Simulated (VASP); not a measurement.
# AlIr (Pm-3m) in VASP: a series of runs, part 3 of 3

VASP 6.6.1. Earlier steps stand in the parts before.

### Step 6. Single point, PBEsol (cell and atoms relaxed by PAW)

The input, INCAR:

```
SYSTEM = AlIr
PREC = Accurate
ENCUT = 520
EDIFF = 1E-6
ISMEAR = -1
SIGMA = 0.08
LREAL = .FALSE.
LASPH = .TRUE.
NELM = 80
ALGO = Normal
ISIF = 2
LWAVE = .FALSE.
LCHARG = .TRUE.
GGA = PS
LELF = .TRUE.
LVHAR = .TRUE.
NBANDS = 13
```

The input, KPOINTS:

```
regular mesh
0
G
  16 16 16
  0 0 0
```

The input, POSCAR:

```
AlIr
1.0
    2.9893915711      0.0000000000      0.0000000000
    0.0000000000      2.9893915711      0.0000000000
    0.0000000000      0.0000000000      2.9893915711
Al Ir
1 1
Direct
    0.0000000000      0.0000000000      0.0000000000
    0.5000000000      0.5000000000      0.5000000000
```

Potentials or basis: VASP PAW PBE potentials, release 64 (Al, Ir).

On the command line:

```bash
> cat potpaw_PBE.64/Al/POTCAR potpaw_PBE.64/Ir/POTCAR > POTCAR
> mpirun -np 1 vasp_std > vasp.out
```

OUTCAR:

```text
SYSTEM = AlIr
   PREC = Accurate
   ENCUT = 520
   EDIFF = 1E-6
   ISMEAR = -1
   LREAL = .FALSE.
   LASPH = .TRUE.
   NELM = 80
   ISIF = 2
   GGA = PS

 ion  position               nearest neighbor table
   1  0.000  0.000  0.000-   2 2.59   2 2.59   2 2.59   2 2.59   2 2.59   2 2.59   2 2.59   2 2.59

   2  0.500  0.500  0.500-   1 2.59   1 2.59   1 2.59   1 2.59   1 2.59   1 2.59   1 2.59   1 2.59

  LATTYP: Found a simple cubic cell.
 ALAT       =     2.9893915711

  Lattice vectors:

 A1 = (   2.9893915711,   0.0000000000,   0.0000000000)
 A2 = (   0.0000000000,   2.9893915711,   0.0000000000)
 A3 = (   0.0000000000,   0.0000000000,   2.9893915711)

Analysis of symmetry for initial positions (statically):
=====================================================================
 Subroutine PRICEL returns:
 Original cell was already a primitive cell.

 Routine SETGRP: Setting up the symmetry group for a
 simple cubic supercell.

 Subroutine GETGRP returns: Found 48 space group operations
 (whereof 48 operations were pure point group operations)
 out of a pool of 48 trial point group operations.

The static configuration has the point symmetry O_h .

Analysis of symmetry for dynamics (positions and initial velocities):
=====================================================================
 Subroutine PRICEL returns:
 Original cell was already a primitive cell.

 Routine SETGRP: Setting up the symmetry group for a
 simple cubic supercell.

 Subroutine GETGRP returns: Found 48 space group operations
 (whereof 48 operations were pure point group operations)
 out of a pool of 48 trial point group operations.

The dynamic configuration has the point symmetry O_h .

 Subroutine INISYM returns: Found 48 space group operations
 (whereof 48 operations are pure point group operations),
 and found     1 'primitive' translations

----------------------------------------------------------------------------------------

                                     Primitive cell

[... 114 lines left out ...]
   LORBIT       =      0    0 simple, 1 ext, 2 COOP (PROOUT), +10 PAW based schemes
   GGA     = PS    functional components
   LHFCALC =     F    Hartree Fock is set to
   AEXX    =    0.0000 exact exchange contribution
   IVDW    =     0    specifies the selected vdW correction
   LEPSILON=     F    determine dielectric tensor
   LRPA    =     F    only Hartree local field effects (RPA)
 non-spin polarized calculation
  energy-cutoff  :      520.00
  volume of cell :       26.71
 maximum number of plane-waves:       739
 NGX is ok and might be reduce to    24
   NGX = 11   NGY = 11   NGZ = 11

 number of electron      12.0000000 magnetization

 Free energy of the ion-electron system (eV)
  ---------------------------------------------------
  ext. energy  EPLUGINS =         0.00000000
  ---------------------------------------------------
  free energy    TOTEN  =       -15.80301316 eV

  energy without entropy =      -15.79228957  energy(sigma->0) =      -15.79765136

 E-fermi :  10.8170     XC(G=0): -12.7556

 val. band max:       10.7705468627   @ k =   0.4375   0.4375   0.0000
 cond. band min:      10.8197948166   @ k =   0.4375   0.4375   0.0625
 fundamental gap:      0.0492479539
 Fermi energy:        10.8170382903

 k-point     1 :       0.0000    0.0000    0.0000
  band No.  band energies     occupation
      1      -1.5209      2.00000
      2       4.9223      2.00000
      3       4.9223      2.00000
      4       9.0247      2.00000
      5       9.0247      2.00000
      6       9.0247      2.00000
      7      15.1030      0.00000
      8      15.1030      0.00000
      9      15.1030      0.00000
     10      20.7251      0.00000
     11      20.7251      0.00000
     12      22.4272      0.00000
     13      29.2487      0.00000
[... 354 lines left out ...]
  band No.  band energies     occupation
      1       2.4654      2.00000
      2       3.3840      2.00000
      3       5.8951      2.00000
      4       7.0889      2.00000
      5       7.1383      2.00000
      6       8.9845      2.00000
      7      11.0752      0.07636
      8      17.0119      0.00000
      9      18.2224      0.00000
     10      20.7863      0.00000
     11      20.9673      0.00000
     12      22.0975      0.00000
     13      24.4675      0.00000

 [... further k-points ...]
[... 5 lines left out ...]
  --------------------------------------------------------------------------------------
  -------------------------------------------------------------------------------------
  Total        0.0640423      0.0640423      0.0640423      0.0000000     -0.0000000      0.0000000
  in kB        3.8408658      3.8408658      3.8408658      0.0000000     -0.0000000      0.0000000
  external PRESSURE =       3.8408658 kB  Pullay stress =       0.0000000 kB

 VOLUME and BASIS-vectors are now :
 -----------------------------------------------------------------------------
  energy-cutoff  :      520.00
  volume of cell :       26.71
      direct lattice vectors                 reciprocal lattice vectors
     2.989391571  0.000000000  0.000000000     0.334516231  0.000000000  0.000000000
     0.000000000  2.989391571  0.000000000     0.000000000  0.334516231  0.000000000
     0.000000000  0.000000000  2.989391571     0.000000000  0.000000000  0.334516231

 POSITION                                       TOTAL-FORCE (eV/Angst)
 -----------------------------------------------------------------------------------
      0.00000      0.00000      0.00000         0.000000      0.000000      0.000000
      1.49470      1.49470      1.49470         0.000000      0.000000      0.000000
 -----------------------------------------------------------------------------------
    total drift:                                0.000000     -0.000000     -0.000000

  FREE ENERGIE OF THE ION-ELECTRON SYSTEM (eV)
  ---------------------------------------------------
  free  energy   TOTEN  =       -15.8030131562 eV

  energy  without entropy=      -15.7922895665  energy(sigma->0) =      -15.79765136
```

stdout:

```text
POSCAR found type information on POSCAR AlIr
 POSCAR found :  2 types and       2 ions
 scaLAPACK will be used
 -----------------------------------------------------------------------------
|                                                                             |
|                                                                             |
|     You enforced a specific xc type in the INCAR file but a different       |
|     I HOPE YOU KNOW WHAT YOU ARE DOING!                                     |
|                                                                             |
 -----------------------------------------------------------------------------

 LDA part: xc-table for (Slater+PW92), standard interpolation
 POSCAR, INCAR and KPOINTS ok, starting setup
 FFT: planning ... GRIDC
 FFT: planning ... GRID_SOFT
 FFT: planning ... GRID
 WAVECAR not read
 entering main loop
```

Run time: 16 s. Hardware: 1 thread of Intel Xeon Platinum 8559C (Emerald Rapids), shared host; peak memory 0.18 GiB.

What came out:

```
Free energy            : -15.8030 eV
Pressure               : 0.4 GPa
Band gap on the k mesh : none (metal or under the smearing width)
```

Levels at points of the mesh, in eV from the Fermi level:
```tsv
k point	band 3	band 4	band 5	band 6	band 7	band 8	band 9	band 10
(0.00, 0.00, 0.00)	-5.89	-1.79	-1.79	-1.79	4.29	4.29	4.29	9.91
(0.50, 0.00, 0.00)	-5.10	-3.74	-3.74	-1.51	0.26	5.95	9.16	9.16
(0.50, 0.50, 0.00)	-3.29	-3.29	-3.27	-3.27	-0.25	2.24	5.20	9.12
(0.50, 0.50, 0.50)	-6.81	-0.14	-0.14	1.10	1.99	1.99	1.99	6.53
```

Caveat: the PAW data sets were made with another functional, which shifts forces and pressure a little. Spin-orbit coupling is left out, which matters for the levels of Ir.

### Step 7. Summary

```tsv
cell	gap on the mesh (eV)	pressure (GPa)
cell relaxed at 10 GPa	none	10.5
cell relaxed at 4 GPa	none	4.4
cell relaxed at 1 GPa	none	1.4
cell relaxed at 2 GPa	none	2.4
cell and atoms relaxed by PAW	none	0.4
```

Alike in all rows: task single point; level PBEsol; potentials or basis VASP PAW PBE potentials, release 64 (Al, Ir); no spin polarisation; k mesh 16 × 16 × 16; cutoff (eV) 520; smearing fermi-dirac 0.08 eV.

Caveats: the PAW data sets were made with another functional, which shifts forces and pressure a little.

Absolute energies hang on the potentials; compare differences alone.
